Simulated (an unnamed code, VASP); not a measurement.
**SnTe in two plane-wave programs**

One calculation is typed for both programs; each brings its own data sets. How far apart do they land? The cell is taken from a series of runs on this material, whose earlier steps may have relaxed, scaled, displaced or heated it; both programs get it as it stands.

Calculated with the unnamed code; plane waves, with VASP 6.6.1 beside it; LDA.

## (1) Set-up

The structure is tetragonal, space group I4/mmm (No. 139). Conventional cell: a = 4.405 Å, b = 4.405 Å, c = 6.485 Å, α = 90.00°, β = 90.00°, γ = 90.00°. Sn has 6 Te at 3.11 to 3.24 Å nearest. Nearest to Te lie 6 Sn at 3.11 to 3.24 Å. Farther neighbours and most contacts between anions are not listed.

Structure file:

```xyz
2
Lattice="0.0000 3.1147 3.2426 3.1147 0.0000 3.2426 3.1147 3.1147 0.0000" Properties=species:S:1:pos:R:3 pbc="T T T"
Sn    0.0000    0.0000    0.0000
Te    3.1147    3.1147    3.2426
```

## (2) VASP: zone-centre phonons, LDA

Second derivatives magnify differences that forces hide, and they need a tight electronic threshold.

Lines of VASP's logs that name or quote its potential files are left out.

INCAR reads:

```
SYSTEM = SnTe
PREC = Accurate
ENCUT = 500
EDIFF = 1E-08
NELM = 120
ISMEAR = 0
SIGMA = 0.01
LREAL = .FALSE.
ALGO = Normal
GGA = CA
NBANDS = 16
LORBIT = 11
LWAVE = .FALSE.
LCHARG = .FALSE.
ISIF = 2
IBRION = 8
LASPH = .TRUE.
GGA_COMPAT = .FALSE.
EFERMI = MIDGAP
KPAR = 2
```

POSCAR reads:

```
SnTe
1.0
    0.0000000000      3.1147237299      3.2425590372
    3.1147237299      0.0000000000      3.2425590372
    3.1147237299      3.1147237299      0.0000000000
Sn Te
1 1
Direct
    0.0000000000      0.0000000000      0.0000000000
    0.5000000000      0.5000000000      0.5000000000
```

KPOINTS reads:

```
Automatic mesh
0
Gamma
12 12 12
0 0 0
```

Potentials, in the order of the species: Sn_d and Te (LDA family, release 64).

Command:

```sh
> mpirun -np 2 vasp_std
```

Numbers of over 12 decimals in the logs are rounded to 6 here.

Output:

```text
[banner, memory and clock lines left out]
running    2 mpi-ranks, on    1 nodes
 distrk:  each k-point on    1 cores,    2 groups
 distr:  one band on    1 cores,    1 groups

 POSCAR found type information on POSCAR SnTe
 POSCAR found :  2 types and       2 ions
 LDA part: xc-table for (Slater(with rela. corr.)+CA(PZ))
 , standard interpolation
 POSCAR, INCAR and KPOINTS ok, starting setup
 FFT: planning ... GRIDC
 FFT: planning ... GRID_SOFT
 FFT: planning ... GRID
 WAVECAR not read
 entering main loop
       N       E                     dE             d eps       ncg     rms          rms(c)
DAV:   1     0.120813708924E+03    0.12081E+03   -0.94506E+03  5280   0.139E+03
DAV:   2     0.131755236944E+01   -0.11950E+03   -0.11689E+03  5720   0.344E+02
DAV:   3    -0.858177252200E+01   -0.98993E+01   -0.98678E+01  6520   0.875E+01
DAV:   4    -0.885182138272E+01   -0.27005E+00   -0.27000E+00  6352   0.159E+01
DAV:   5    -0.886387028115E+01   -0.12049E-01   -0.12049E-01  7912   0.306E+00    0.457E+00
DAV:   6    -0.880171001994E+01    0.62160E-01   -0.13546E-01  7512   0.258E+00    0.287E+00
DAV:   7    -0.879696165150E+01    0.47484E-02   -0.43441E-02  6840   0.110E+00    0.770E-01
DAV:   8    -0.879612329655E+01    0.83835E-03   -0.64169E-03  6648   0.656E-01    0.139E-01
DAV:   9    -0.879614018767E+01   -0.16891E-04   -0.62641E-04  7696   0.218E-01    0.433E-02
DAV:  10    -0.879612363445E+01    0.16553E-04   -0.55634E-05  6904   0.622E-02    0.260E-02
DAV:  11    -0.879612218356E+01    0.14509E-05   -0.29603E-05  7016   0.396E-02    0.195E-02
DAV:  12    -0.879612198066E+01    0.20290E-06   -0.25700E-06  6336   0.103E-02    0.120E-02
DAV:  13    -0.879612195721E+01    0.23453E-07   -0.12144E-07  7232   0.222E-03    0.743E-03
DAV:  14    -0.879612191605E+01    0.41153E-07   -0.13669E-07  7072   0.409E-03    0.157E-03
DAV:  15    -0.879612191658E+01   -0.52205E-09   -0.16269E-08  5104   0.618E-04
   1 F= -.87961219E+01 E0= -.87961219E+01  d E =-.341138E-46
 Linear response reoptimize wavefunctions to high precision
DAV:   1    -0.879612191643E+01    0.14234E-09   -0.70173E-10  4224   0.262E-04
DAV:   2    -0.879612191644E+01   -0.54570E-11   -0.11894E-10  3608   0.796E-05
 Linear response DOF=           4
 Linear response progress:
  Degree of freedom:   1/  4
       N       E                     dE             d eps       ncg     rms          rms(c)
RMM:   1    -0.218149831482E+00   -0.21815E+00    0.30235E-01 10870   0.104E+01
RMM:   2    -0.223388563255E+00   -0.52387E-02   -0.12212E-02 15754   0.881E-01    0.879E-02
RMM:   3    -0.223218066991E+00    0.17050E-03   -0.96143E-04 17498   0.248E-01    0.465E-02
RMM:   4    -0.222927983562E+00    0.29008E-03   -0.92201E-05 17360   0.760E-02    0.800E-03
RMM:   5    -0.222927044589E+00    0.93897E-06   -0.78283E-06 17871   0.230E-02    0.390E-03
RMM:   6    -0.222933898309E+00   -0.68537E-05   -0.12715E-06 17799   0.817E-03    0.138E-03
RMM:   7    -0.222934051205E+00   -0.15290E-06   -0.29567E-07 18197   0.316E-03    0.829E-04
RMM:   8    -0.222932322420E+00    0.17288E-05    0.75541E-08 17824   0.139E-03    0.259E-04
RMM:   9    -0.222931937325E+00    0.38509E-06    0.21146E-07 18632   0.648E-04    0.182E-04
RMM:  10    -0.222931766865E+00    0.17046E-06    0.46200E-07 18781   0.329E-04    0.149E-04
RMM:  11    -0.222931865300E+00   -0.98435E-07    0.44003E-07 19173   0.179E-04    0.377E-04
RMM:  12    -0.222931540655E+00    0.32464E-06    0.25029E-07 17655   0.117E-04    0.107E-04
RMM:  13    -0.222931430213E+00    0.11044E-06    0.12900E-07 18742   0.740E-05    0.203E-05
RMM:  14    -0.222931405244E+00    0.24969E-07    0.53237E-08 19149   0.489E-05    0.655E-06
RMM:  15    -0.222931372411E+00    0.32833E-07    0.32580E-08 17267   0.386E-05    0.295E-06
RMM:  16    -0.222931369837E+00    0.25741E-08    0.13969E-08 15323   0.327E-05    0.161E-06
 first order change of Fermi-energy   0.16505E-03
 force on displaced ion       1 direction 1 :  -0.147   0.000   0.000
 Linear response progress:
  Degree of freedom:   2/  4
       N       E                     dE             d eps       ncg     rms          rms(c)
RMM:   1    -0.217688060027E+00   -0.21769E+00    0.33133E-01  6312   0.107E+01
RMM:   2    -0.223078261233E+00   -0.53902E-02   -0.11956E-02  9100   0.869E-01    0.650E-02
RMM:   3    -0.223008557924E+00    0.69703E-04   -0.96104E-04 10027   0.242E-01    0.332E-02
RMM:   4    -0.222806866203E+00    0.20169E-03   -0.74442E-05 10194   0.691E-02    0.926E-03
RMM:   5    -0.222784431879E+00    0.22434E-04   -0.78747E-06 10459   0.217E-02    0.402E-03
RMM:   6    -0.222785499469E+00   -0.10676E-05   -0.10715E-06 10427   0.729E-03    0.162E-03
RMM:   7    -0.222787315073E+00   -0.18156E-05   -0.27086E-07 10623   0.281E-03    0.533E-04
RMM:   8    -0.222784713401E+00    0.26017E-05    0.47365E-08 10033   0.127E-03    0.142E-04
RMM:   9    -0.222784657893E+00    0.55508E-07    0.16374E-07 10774   0.548E-04    0.109E-04
RMM:  10    -0.222784598529E+00    0.59364E-07    0.30311E-07 10790   0.268E-04    0.917E-05
RMM:  11    -0.222784363690E+00    0.23484E-06    0.29029E-07 10644   0.147E-04    0.495E-05
RMM:  12    -0.222784280826E+00    0.82864E-07    0.18256E-07 10580   0.877E-05    0.589E-05
RMM:  13    -0.222784208309E+00    0.72517E-07    0.93318E-08 10543   0.552E-05    0.244E-05
RMM:  14    -0.222784186674E+00    0.21635E-07    0.49027E-08 10403   0.369E-05    0.174E-05
RMM:  15    -0.222784145513E+00    0.41161E-07    0.19329E-08  9920   0.296E-05    0.122E-06
RMM:  16    -0.222784139446E+00    0.60665E-08    0.11477E-08  9459   0.247E-05    0.128E-07
 first order change of Fermi-energy  -0.11832E-03
 force on displaced ion       1 direction 3 :   0.000   0.000   0.596
 Linear response progress:
  Degree of freedom:   3/  4
       N       E                     dE             d eps       ncg     rms          rms(c)
RMM:   1    -0.481904305959E-01   -0.48190E-01    0.65663E-02 19287   0.882E-01
RMM:   2    -0.487043041018E-01   -0.51387E-03   -0.20560E-03 16895   0.220E-01    0.702E-02
RMM:   3    -0.488563778323E-01   -0.15207E-03   -0.15918E-04 17087   0.622E-02    0.507E-02
RMM:   4    -0.490950448880E-01   -0.23867E-03   -0.26939E-05 16851   0.320E-02    0.557E-03
RMM:   5    -0.490993963429E-01   -0.43515E-05   -0.10417E-06 17417   0.772E-03    0.306E-03
RMM:   6    -0.490996919967E-01   -0.29565E-06   -0.93490E-08 16991   0.217E-03    0.688E-04
RMM:   7    -0.490982707371E-01    0.14213E-05   -0.25161E-09 17421   0.452E-04    0.128E-04
RMM:   8    -0.490984537076E-01   -0.18297E-06   -0.88836E-08 16877   0.154E-04    0.390E-05
RMM:   9    -0.490984159055E-01    0.37802E-07    0.18194E-07 18402   0.538E-05    0.210E-05
RMM:  10    -0.490984550414E-01   -0.39136E-07    0.35181E-07 18476   0.212E-05    0.302E-06
RMM:  11    -0.490984358718E-01    0.19170E-07    0.24161E-08 17077   0.128E-05    0.147E-06
RMM:  12    -0.490984336783E-01    0.21935E-08   -0.89781E-09 12636   0.105E-05    0.525E-07
 first order change of Fermi-energy  -0.25011E-03
 force on displaced ion       2 direction 1 :  -0.154   0.000   0.000
 Linear response progress:
  Degree of freedom:   4/  4
       N       E                     dE             d eps       ncg     rms          rms(c)
RMM:   1    -0.483650580409E-01   -0.48365E-01    0.60577E-02 11078   0.828E-01
RMM:   2    -0.487315859897E-01   -0.36653E-03   -0.19740E-03  9753   0.210E-01    0.515E-02
RMM:   3    -0.488824657784E-01   -0.15088E-03   -0.17186E-04  9901   0.608E-02    0.395E-02
RMM:   4    -0.490887759011E-01   -0.20631E-03   -0.22871E-05  9829   0.269E-02    0.545E-03
RMM:   5    -0.491052168526E-01   -0.16441E-04   -0.92794E-07 10129   0.657E-03    0.273E-03
RMM:   6    -0.491026370391E-01    0.25798E-05   -0.86615E-08  9716   0.184E-03    0.597E-04
RMM:   7    -0.491015456738E-01    0.10914E-05    0.91533E-09 10201   0.413E-04    0.122E-04
RMM:   8    -0.491016319878E-01   -0.86314E-07    0.13087E-07  9914   0.139E-04    0.350E-05
RMM:   9    -0.491015178156E-01    0.11417E-06    0.35463E-07 10503   0.465E-05    0.179E-05
RMM:  10    -0.491015689340E-01   -0.51118E-07    0.16184E-07 10476   0.182E-05    0.334E-06
RMM:  11    -0.491015532215E-01    0.15713E-07    0.33390E-08  9198   0.122E-05    0.978E-07
RMM:  12    -0.491015541678E-01   -0.94631E-09   -0.15527E-09  6646   0.975E-06    0.471E-07
 first order change of Fermi-energy   0.23765E-03
 force on displaced ion       2 direction 3 :   0.000   0.000   0.608
 Linear response finished
```

Parts of OUTCAR (step 2):

```text
ion  position               nearest neighbor table
   1  0.000  0.000  0.000-   2 3.11   2 3.11   2 3.11   2 3.11   2 3.24   2 3.24
   2  0.500  0.500  0.500-   1 3.11   1 3.11   1 3.11   1 3.11   1 3.24   1 3.24

  LATTYP: Found a body centered tetragonal cell.
 ALAT       =     4.4048845419
 C/A-ratio  =     1.4722560859

 Subroutine GETGRP returns: Found 16 space group operations
 (whereof 16 operations were pure point group operations)

The static configuration has the point symmetry D_4h.

 Found    163 irreducible k-points:

   k-points           NKPTS =    163   k-points in BZ     NKDIM =    163   number of bands    NBANDS=     16

   dimension x,y,z NGX =    36 NGY =   36 NGZ =   32
   dimension x,y,z NGXF=    72 NGYF=   72 NGZF=   64

   ENCUT  =  500.0 eV  36.75 Ry    6.06 a.u.   8.20  8.20  8.03*2*pi/ulx,y,z

   NELECT =      20.0000    total number of electrons

 k-points in reciprocal lattice and weights: Automatic mesh
   0.00000000  0.00000000  0.00000000       0.001
   0.08333333  0.00000000  0.00000000       0.005
   0.16666667  0.00000000  0.00000000       0.005
   0.25000000 -0.00000000  0.00000000       0.005
   0.33333333  0.00000000  0.00000000       0.005
   0.41666667 -0.00000000  0.00000000       0.005
   0.50000000 -0.00000000  0.00000000       0.002
   0.08333333  0.08333333  0.00000000       0.001
   0.16666667  0.08333333  0.00000000       0.005
[...]
-0.33333333  0.16666667  0.50000000       0.002
  -0.25000000  0.25000000  0.50000000       0.001

 average (electrostatic) potential at core
       1-100.4980       2 -88.7705

  Total        0.0253201      0.0253201     -1.7811229      0.0000000      0.0000000      0.0000000
  in kB        0.6447922      0.6447922    -45.3573336      0.0000000      0.0000000      0.0000000
  external PRESSURE =     -14.6892497 kB  Pullay stress =       0.0000000 kB

  energy-cutoff  :      500.00
  volume of cell :       62.92
      direct lattice vectors                 reciprocal lattice vectors
     0.000000000  3.114723730  3.242559037    -0.160527881  0.160527881  0.154199197
     3.114723730  0.000000000  3.242559037     0.160527881 -0.160527881  0.154199197
     3.114723730  3.114723730  0.000000000     0.160527881  0.160527881 -0.154199197

 POSITION                                       TOTAL-FORCE (eV/Angst)
 -----------------------------------------------------------------------------------
      0.00000      0.00000      0.00000         0.000000      0.000000      0.000000
      3.11472      3.11472      3.24256        -0.000000      0.000000     -0.000000
 -----------------------------------------------------------------------------------
    total drift:                               -0.000000      0.000000      0.000000

 Eigenvectors and eigenvalues of the dynamical matrix
 ----------------------------------------------------

   1 f  =    0.773355 THz     4.859131 2PiTHz   25.796336 cm-1     3.198337 meV
             X         Y         Z           dx          dy          dz
      0.000000  0.000000  0.000000     0.000000    0.712148    0.000000
      3.114724  3.114724  3.242559     0.000000   -0.702030    0.000000

   2 f  =    0.773355 THz     4.859131 2PiTHz   25.796336 cm-1     3.198337 meV
             X         Y         Z           dx          dy          dz
      0.000000  0.000000  0.000000     0.712148    0.000000    0.000000
      3.114724  3.114724  3.242559    -0.702030    0.000000    0.000000

   3 f  =    0.007721 THz     0.048515 2PiTHz    0.257557 cm-1     0.031933 meV
             X         Y         Z           dx          dy          dz
      0.000000  0.000000  0.000000     0.000000    0.000000   -0.697815
      3.114724  3.114724  3.242559     0.000000    0.000000   -0.716278

   4 f/i=    0.008426 THz     0.052945 2PiTHz    0.281076 cm-1     0.034849 meV
             X         Y         Z           dx          dy          dz
      0.000000  0.000000  0.000000     0.000000    0.702030    0.000000
      3.114724  3.114724  3.242559     0.000000    0.712148    0.000000

   5 f/i=    0.008426 THz     0.052945 2PiTHz    0.281076 cm-1     0.034849 meV
             X         Y         Z           dx          dy          dz
      0.000000  0.000000  0.000000    -0.702030    0.000000    0.000000
      3.114724  3.114724  3.242559    -0.712148    0.000000    0.000000

   6 f/i=    1.546106 THz     9.714470 2PiTHz   51.572545 cm-1     6.394178 meV
             X         Y         Z           dx          dy          dz
      0.000000  0.000000  0.000000     0.000000    0.000000   -0.716278
      3.114724  3.114724  3.242559     0.000000    0.000000    0.697815

 ELASTIC MODULI CONTR FROM IONIC RELAXATION (kBar)
 Direction    XX          YY          ZZ          XY          YZ          ZX
 --------------------------------------------------------------------------------
 XX           0.0000      0.0000      0.0000      0.0000      0.0000      0.0000
 YY           0.0000      0.0000      0.0000      0.0000      0.0000      0.0000
 ZZ           0.0000      0.0000      0.0000      0.0000      0.0000      0.0000
 XY           0.0000      0.0000      0.0000      0.0000      0.0000      0.0000
 YZ           0.0000      0.0000      0.0000      0.0000      0.0000      0.0000
 ZX           0.0000      0.0000      0.0000      0.0000      0.0000      0.0000
 --------------------------------------------------------------------------------
```

Energies printed during the response cycles are not total energies of the cell.

[end of part 1 of 2]

[Lines on the potential files, build, host, timing and source positions are cut from VASP's logs without a mark.]

[Logs are printed without paths, hosts, clocks, repeated set-up lines and the standing remarks that a program may print on its own settings, such as how far it seeks lower states.]

[Hosts, paths, dates, database ids (printed as entryN), source tags and the programs' standing remarks are cut or masked in the printed files.]

[VASP runs that did not converge can be left out without a line of their own.]
